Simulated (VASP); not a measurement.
# La35ZrO54 (a cell with a defect) in VASP: single point with PBE

Aim: the single point of La35ZrO54 (a cell with a defect) with PBE.

Program: VASP 6.6.1. These are calculated values, not measurements. Logs are shortened: lines on timing, memory, paths and dates and some standing lists are left out, and cuts for length are marked.

**1. The cell of the first run**

The cell holds a defect, 90 atoms: a = 11.822 Å, b = 11.822 Å, c = 12.376 Å, α = 90.00°, β = 90.00°, γ = 120.00°.

**2. Single point, PBE**

Contents of INCAR:

```
SYSTEM = La35ZrO54
PREC = Accurate ; ENCUT = 520
EDIFF = 1E-6 ; ISMEAR = 0
SIGMA = 0.01 ; LREAL = Auto
LASPH = .True. ; NELM = 200
ALGO = Normal ; ISIF = 2
LWAVE = .False. ; LCHARG = .True.
GGA = PE ; LELF = .True.
LVHAR = .True. ; NBANDS = 412
NELECT = 720.0 ; GGA_COMPAT = .False.
LMAXMIX = 6
```

Contents of KPOINTS:

```
Automatic mesh
0
Gamma
  1 1 1
  0 0 0
```

Contents of POSCAR:

```
La35ZrO54
1.0
   11.8217180592     -0.0000000912      0.0000000000
   -5.9108589506     10.2379082013      0.0000000000
    0.0000000000      0.0000000000     12.3757188400
La O Zr
35 54 1
Direct
    0.2268489209      0.1106992152      0.3763727323
    0.1150955216      0.2242528237      0.1259383966
    0.2245501408      0.1137130697      0.8733312161
    0.1005803270      0.2170191218      0.6263576067
    0.2268549716      0.4495774386      0.3763966163
    0.1089128829      0.5541636696      0.1256516361
    0.2245678621      0.4443526024      0.8733634304
    0.1122570868      0.5524830344      0.6218998834
    0.2216368242      0.7775687166      0.3756039814
    0.1089437202      0.8882538592      0.1256156356
    0.2207938776      0.7771134422      0.8745116252
    0.1122710637      0.8932482723      0.6219312841
    0.5581227612      0.1114742506      0.3761073919
    0.4438729974      0.2190260408      0.1185526996
    0.5543061200      0.1097767580      0.8761313248
    0.4538072053      0.2282514483      0.6192802943
    0.4438176558      0.5582542899      0.1185526642
    0.5585720186      0.4460292987      0.8742259788
    0.4538239926      0.5590218705      0.6192571748
    0.5581633345      0.7801331716      0.3760755083
    0.4437681877      0.8886085386      0.1243103469
    0.5543660846      0.7780064511      0.8761211466
    0.4457671313      0.8896052960      0.6234603911
    0.8913907655      0.1124009758      0.3765531821
    0.7797719321      0.2244265904      0.1248166869
    0.8851002542      0.1092924263      0.8789016355
    0.7762718173      0.2235836228      0.6251628682
    0.8833213315      0.4428308926      0.3789485121
    0.7684416531      0.5509599616      0.1235791491
    0.8927867265      0.4479411803      0.8755353624
    0.7799476889      0.5567065601      0.6214469093
    0.8833838996      0.7739473679      0.3789548931
    0.7797918520      0.8888054175      0.1248051702
    0.8928026376      0.7783336194      0.8755344262
    0.7763013691      0.8862085902      0.6250966498
    0.2249926468      0.1110852998      0.1817631710
    0.1179730563      0.2256965677      0.3295108345
    0.0018677082     -0.0039083418      0.0052317670
    0.2262612885      0.1186823603      0.6692027461
    0.1077070964      0.2206103701      0.8229112438
   -0.0027632834     -0.0005072625      0.5018167652
    0.2249487286      0.4473499129      0.1817545293
    0.1091349394      0.5530880607      0.3260872467
    0.0018453291      0.3392408056      0.0051891138
    0.2262607634      0.4410148143      0.6691698860
    0.1152152675      0.5555213136      0.8185944615
   -0.0027004956      0.3312524013      0.5017928179
    0.2205819464      0.7770117486      0.1791941498
    0.1091416411      0.8895448400      0.3260748266
    0.0034432722      0.6684354696     -0.0040910861
    0.2211446547      0.7773197265      0.6692896539
    0.1152002205      0.8931253670      0.8186402009
   -0.0112567350      0.6610970214      0.4924875686
    0.5558355604      0.1113546842      0.1764822937
    0.4570403086      0.2393452318      0.3200051353
    0.3323061219      0.0014682386      0.0011110998
    0.5541131052      0.1079604460      0.6801988304
    0.4456578527      0.2230519889      0.8233238402
    0.3394825534      0.0089924172      0.4923464480
    0.5458673158      0.4396776800      0.1822727608
    0.4569015119      0.5510948931      0.3199155683
    0.3282926311      0.3308898103      0.0007521025
    0.5610630771      0.4472656000      0.6790885809
    0.4456330117      0.5560767016      0.8233227551
    0.3880484471      0.3608897999      0.4792909838
    0.5558251049      0.7779305786      0.1764233590
    0.4438020208      0.8886411069      0.3216357885
    0.3321839556      0.6642273591      0.0010936978
    0.5541877288      0.7796516402      0.6802068945
    0.4417916253      0.8876066205      0.8239037944
    0.3394878160      0.6640182603      0.4923662003
    0.8927576696      0.1131036097      0.1774321473
    0.7799757630      0.2229222033      0.3210485871
    0.6686290806      0.0011121344      0.0000619002
    0.8857879121      0.1096291600      0.6813589455
    0.7777605507      0.2247037923      0.8269314528
    0.6640111098     -0.0013119595      0.4965937680
    0.8852637258      0.4495883161      0.1825745364
    0.7384945039      0.5359436359      0.3385877008
    0.6643850762      0.3395351592      0.0058678984
    0.8924676548      0.4474263850      0.6773406429
    0.7809024052      0.5571890749      0.8224474205
    0.6703028244      0.3188427487      0.5087974760
    0.8853023300      0.7691661912      0.1825526713
    0.7800036869      0.8905195096      0.3210346086
    0.6644006896      0.6583331115      0.0058384248
    0.8924429142      0.7785080884      0.6773217741
    0.7777951105      0.8865810110      0.8269461111
    0.6701540223      0.6847440840      0.5086245209
    0.5370418612      0.4352971608      0.3536572619
```

Potentials or basis: VASP PAW PBE potentials, release 64 (La, O, Zr_sv).

Run with:

```sh
> cat potpaw_PBE.64/La/POTCAR potpaw_PBE.64/O/POTCAR potpaw_PBE.64/Zr_sv/POTCAR > POTCAR
> mpirun -np 1 vasp_gam > vasp.out
```

OUTCAR:

```text
SYSTEM = La35ZrO54
   PREC = Accurate
   ENCUT = 520
   EDIFF = 1E-6
   ISMEAR = 0
   LREAL = Auto
   LASPH = .True.
   NELM = 200
   ISIF = 2
   GGA = PE
   NELECT = 720.0

 ion  position               nearest neighbor table
   1  0.227  0.111  0.376-  49 2.35  37 2.36  36 2.41  55 2.46  59 2.62  41 2.82  90 3.77
   2  0.115  0.224  0.126-  72 2.36  36 2.39  42 2.39  37 2.52  62 2.68  38 2.77  44 2.77
   3  0.225  0.114  0.873-  58 2.35  52 2.36  40 2.37  39 2.53  62 2.73  56 2.75  38 2.80
   4  0.101  0.217  0.626-  75 2.30  45 2.36  39 2.36  40 2.43  41 2.71  47 2.71
   5  0.227  0.450  0.376-  43 2.35  37 2.36  42 2.41  61 2.46  71 2.62  47 2.82  90 3.76
   6  0.109  0.554  0.126-  48 2.38  42 2.39  78 2.40  43 2.48  44 2.66  68 2.76  50 2.76
   7  0.225  0.444  0.873-  64 2.35  46 2.36  40 2.37  45 2.53  62 2.73  68 2.75  44 2.80
   8  0.112  0.552  0.622-  81 2.35  51 2.38  45 2.38  46 2.43  47 2.71  71 2.83
   9  0.222  0.778  0.376-  67 2.37  49 2.38  43 2.38  48 2.43  71 2.78  59 2.78  53 2.79
  10  0.109  0.888  0.126-  48 2.38  36 2.39  84 2.40  49 2.48  38 2.66  56 2.76  50 2.76
  11  0.221  0.777  0.875-  70 2.35  52 2.37  46 2.37  51 2.54  50 2.68  68 2.78  56 2.78
  12  0.112  0.893  0.622-  87 2.35  51 2.38  39 2.38  52 2.43  41 2.71  59 2.83
  13  0.558  0.111  0.376-  73 2.37  67 2.38  55 2.45  54 2.47  59 2.66  83 2.69  77 2.69
  14  0.444  0.219  0.119-  54 2.36  36 2.37  60 2.39  55 2.50  80 2.66  56 2.66  62 2.75  90 3.66
[... 37 lines left out ...]
  50  0.003  0.668  0.996-  11 2.68  30 2.70  34 2.71   6 2.76  10 2.76
  51  0.221  0.777  0.669-  23 2.37  12 2.38   8 2.38  11 2.54
  52  0.115  0.893  0.819-   3 2.36  11 2.37  34 2.38  12 2.43
  53  0.989  0.661  0.492-  32 2.64  28 2.64  31 2.67   9 2.79
  54  0.556  0.111  0.176-  14 2.36  21 2.37  25 2.38  13 2.47
  55  0.457  0.239  0.320-  90 2.06  13 2.45   1 2.46  14 2.50
  56  0.332  0.001  0.001-  14 2.66  15 2.75   3 2.75  21 2.76  10 2.76  11 2.78
  57  0.554  0.108  0.680-  23 2.34  27 2.37  16 2.38  15 2.42
  58  0.446  0.223  0.823-   3 2.35  15 2.36  18 2.37  16 2.53
  59  0.339  0.009  0.492-   1 2.62  13 2.66  16 2.74   9 2.78  23 2.82  12 2.83
  60  0.546  0.440  0.182-  90 2.12  29 2.39  17 2.39  14 2.39
  61  0.457  0.551  0.320-  90 2.06  20 2.45   5 2.46  17 2.50
  62  0.328  0.331  0.001-   2 2.68   7 2.73   3 2.73  17 2.75  14 2.75
  63  0.561  0.447  0.679-  31 2.35  19 2.36  16 2.36  18 2.42
  64  0.446  0.556  0.823-   7 2.35  22 2.36  18 2.37  19 2.53
  65  0.388  0.361  0.479-  90 2.18  19 2.70  16 2.70
  66  0.556  0.778  0.176-  17 2.36  21 2.37  33 2.38  20 2.47
  67  0.444  0.889  0.322-   9 2.37  13 2.38  20 2.38  21 2.44
  68  0.332  0.664  0.001-  17 2.66   7 2.75  22 2.75   6 2.76  21 2.76  11 2.78
  69  0.554  0.780  0.680-  23 2.34  35 2.37  19 2.38  22 2.42
  70  0.442  0.888  0.824-  11 2.35  15 2.36  22 2.36  23 2.48
  71  0.339  0.664  0.492-   5 2.62  20 2.66  19 2.74   9 2.78  23 2.82   8 2.83
  72  0.893  0.113  0.177-   2 2.36  33 2.39  25 2.39  24 2.46
  73  0.780  0.223  0.321-  28 2.36  13 2.37  24 2.37  25 2.43
  74  0.669  0.001  0.000-  26 2.68  15 2.75  22 2.75  25 2.76  33 2.76  21 2.77
  75  0.886  0.110  0.681-   4 2.30  35 2.39  27 2.39  26 2.44
  76  0.778  0.225  0.827-  30 2.36  15 2.37  26 2.37  27 2.50
  77  0.664  0.999  0.497-  20 2.69  13 2.69  23 2.73  24 2.76  35 2.80  27 2.80
  78  0.885  0.450  0.183-  29 2.35   6 2.40  25 2.41  28 2.43
[... 322 lines left out ...]
     AMIX_MAG =   1.60;   BMIX_MAG =  1.00
  volume/ion in A,a.u.               =      16.64       112.31
  Fermi-wavevector in a.u.,A,eV,Ry     =   1.282424  2.423430 22.376289  1.644611
  Thomas-Fermi vector in A             =   2.414736
   LORBIT       =      0    0 simple, 1 ext, 2 COOP (PROOUT), +10 PAW based schemes
   GGA     = PE    functional components
   LHFCALC =     F    Hartree Fock is set to
   AEXX    =    0.0000 exact exchange contribution
   IVDW    =     0    specifies the selected vdW correction
   LEPSILON=     F    determine dielectric tensor
   LRPA    =     F    only Hartree local field effects (RPA)
 non-spin polarized calculation
 Gauss-broadening in eV      SIGMA  =   0.01
  energy-cutoff  :      520.00
  volume of cell :     1497.83
 maximum number of plane-waves:     20145
 NGX is ok and might be reduce to    90
   NGX = 43   NGY = 43   NGZ = 47

 number of electron     720.0000032 magnetization

 Free energy of the ion-electron system (eV)
  ---------------------------------------------------
  ext. energy  EPLUGINS =         0.00000000
  ---------------------------------------------------
  free energy    TOTEN  =      -764.05605860 eV

  energy without entropy =     -764.05605860  energy(sigma->0) =     -764.05605860

 E-fermi :   5.8727     XC(G=0): -10.3568

 val. band max:        5.7249779663   @ k =   0.0000   0.0000   0.0000
 cond. band min:       9.5615832296   @ k =   0.0000   0.0000   0.0000
 fundamental gap:      3.8366052633
 Fermi energy:         5.8726773095

 k-point     1 :       0.0000    0.0000    0.0000
  band No.  band energies     occupation
      1     -41.7691      2.00000
      2     -24.1360      2.00000
      3     -24.0546      2.00000
      4     -24.0486      2.00000
      5     -24.0398      2.00000
      6     -24.0227      2.00000
[... 364 lines left out ...]
    371      10.0079      0.00000
    372      10.0864      0.00000
 [bands above 372 left out]

------------------------ aborting loop because EDIFF is reached ----------------------------------------

  FORCE on cell =-STRESS in cart. coord.  units (eV):
  Direction    XX          YY          ZZ          XY          YZ          ZX
  --------------------------------------------------------------------------------------
  -------------------------------------------------------------------------------------
  Total      -19.9001404    -18.5510445    -14.5506044     -1.1681213      0.9567166      1.6881160
  in kB      -21.2865100    -19.8434274    -15.5642915     -1.2495000      1.0233675      1.8057208
  external PRESSURE =     -18.8980763 kB  Pullay stress =       0.0000000 kB

 VOLUME and BASIS-vectors are now :
 -----------------------------------------------------------------------------
  energy-cutoff  :      520.00
  volume of cell :     1497.83
      direct lattice vectors                 reciprocal lattice vectors
    11.821718059 -0.000000091  0.000000000     0.084590074  0.048838101  0.000000000
    -5.910858951 10.237908201  0.000000000     0.000000001  0.097676203  0.000000000
     0.000000000  0.000000000 12.375718840     0.000000000  0.000000000  0.080803387

 POSITION                                       TOTAL-FORCE (eV/Angst)
 -----------------------------------------------------------------------------------
      2.02742      1.13333      4.65788        -0.002311     -0.010917     -0.020310
      0.03510      2.29588      1.55858        -0.010994     -0.001311      0.020461
      1.98243      1.16418     10.80810        -0.003893     -0.000332     -0.004430
     -0.09374      2.22182      7.75163        -0.026076     -0.010289     -0.008250
      0.02443      4.60273      4.65818        -0.017400      0.006732     -0.021505
     -1.98805      5.67348      1.55503        -0.008698     -0.004712      0.014918
[... 82 lines left out ...]
      3.87495      7.01035      6.29459        -0.004477     -0.008603      0.009054
      3.77578      4.45653      4.37676         0.028247      0.016843      0.041820
 -----------------------------------------------------------------------------------
    total drift:                                0.001045     -0.004117     -0.023209

  FREE ENERGIE OF THE ION-ELECTRON SYSTEM (eV)
  ---------------------------------------------------
  free  energy   TOTEN  =      -764.0560585988 eV

  energy  without entropy=     -764.0560585988  energy(sigma->0) =     -764.05605860
```

Run time: 85 min. Hardware: 1 thread of Intel Xeon 8259CL, shared host; peak memory 1.5 GiB.

Results:

```yaml
Free_energy: -764.0561 eV
Largest_force: 0.058 eV/Å
```

Forces in eV/Å, atoms in the order of the input:
```
La  -0.002 -0.011 -0.020
La  -0.011 -0.001  0.020
La  -0.004  0.000 -0.004
La  -0.026 -0.010 -0.008
La  -0.017  0.007 -0.022
La  -0.009 -0.005  0.015
La  -0.006 -0.005 -0.006
La  -0.005 -0.007 -0.002
La  -0.008 -0.011 -0.012
La  -0.007 -0.009  0.016
La  -0.013 -0.010 -0.022
La  -0.009 -0.005 -0.002
La   0.022 -0.004  0.005
La   0.002 -0.005  0.017
La   0.019 -0.003 -0.021
La   0.002 -0.012  0.007
La  -0.007  0.004  0.015
La   0.009  0.006 -0.008
La  -0.014  0.007  0.006
La   0.003  0.016  0.007
La  -0.004 -0.001  0.014
La   0.004  0.015 -0.021
La   0.006  0.001  0.016
La  -0.008  0.001 -0.007
La   0.018  0.000  0.032
La  -0.010 -0.002  0.000
La   0.014  0.003 -0.009
La   0.003  0.002 -0.007
La   0.013  0.005  0.018
La   0.003  0.011 -0.016
La   0.023  0.011  0.014
La  -0.003 -0.003 -0.009
La   0.007  0.016  0.033
La   0.008 -0.007 -0.017
La   0.007  0.008 -0.006
O    0.003  0.000 -0.012
O    0.000 -0.002  0.007
O    0.006 -0.005 -0.002
O    0.004 -0.005 -0.005
O    0.009  0.001  0.003
O   -0.004  0.000  0.010
O    0.002 -0.002 -0.011
O    0.005  0.016  0.002
O   -0.002  0.006 -0.001
O   -0.004  0.008 -0.005
O   -0.007  0.002  0.011
O   -0.001 -0.006  0.012
O    0.002  0.005 -0.009
O    0.017 -0.005  0.002
O    0.008  0.006 -0.012
O    0.005  0.004  0.001
O   -0.002 -0.003  0.009
O   -0.011 -0.004  0.003
O   -0.010 -0.005 -0.014
O    0.005 -0.056  0.003
O   -0.002  0.010  0.005
O   -0.009  0.004  0.003
O    0.001  0.009  0.009
O    0.004  0.000  0.004
O   -0.004 -0.004 -0.054
O   -0.042  0.040  0.002
O   -0.004 -0.004 -0.011
O   -0.002 -0.002 -0.011
O    0.012  0.000  0.010
O    0.001 -0.006  0.009
O   -0.006 -0.004 -0.011
O   -0.003 -0.003 -0.003
O    0.008 -0.004  0.005
O   -0.001 -0.009  0.002
O   -0.005 -0.002  0.010
O    0.003  0.004  0.004
O    0.004  0.002 -0.016
O   -0.004 -0.005 -0.004
O    0.002 -0.001 -0.002
O    0.015  0.007 -0.002
O   -0.005 -0.005  0.008
O   -0.004 -0.003 -0.005
O   -0.005  0.000 -0.011
O    0.025  0.017  0.001
O   -0.004  0.002 -0.013
O    0.008 -0.004  0.006
O   -0.008 -0.002  0.012
O   -0.014  0.003  0.006
O   -0.002 -0.004 -0.010
O   -0.005 -0.004 -0.004
O    0.000 -0.003 -0.013
O    0.002  0.010  0.007
O   -0.004 -0.004  0.009
O   -0.004 -0.009  0.009
Zr   0.028  0.017  0.042
```

Caveat: the k points lie up to 0.61 Å⁻¹ apart; the cell carries a net charge on a neutralising background, which shifts energy and pressure; the cell is charged against a uniform background, so pressure and absolute levels hang on convention; spin-orbit coupling is left out, which moves the levels of the heavy elements.
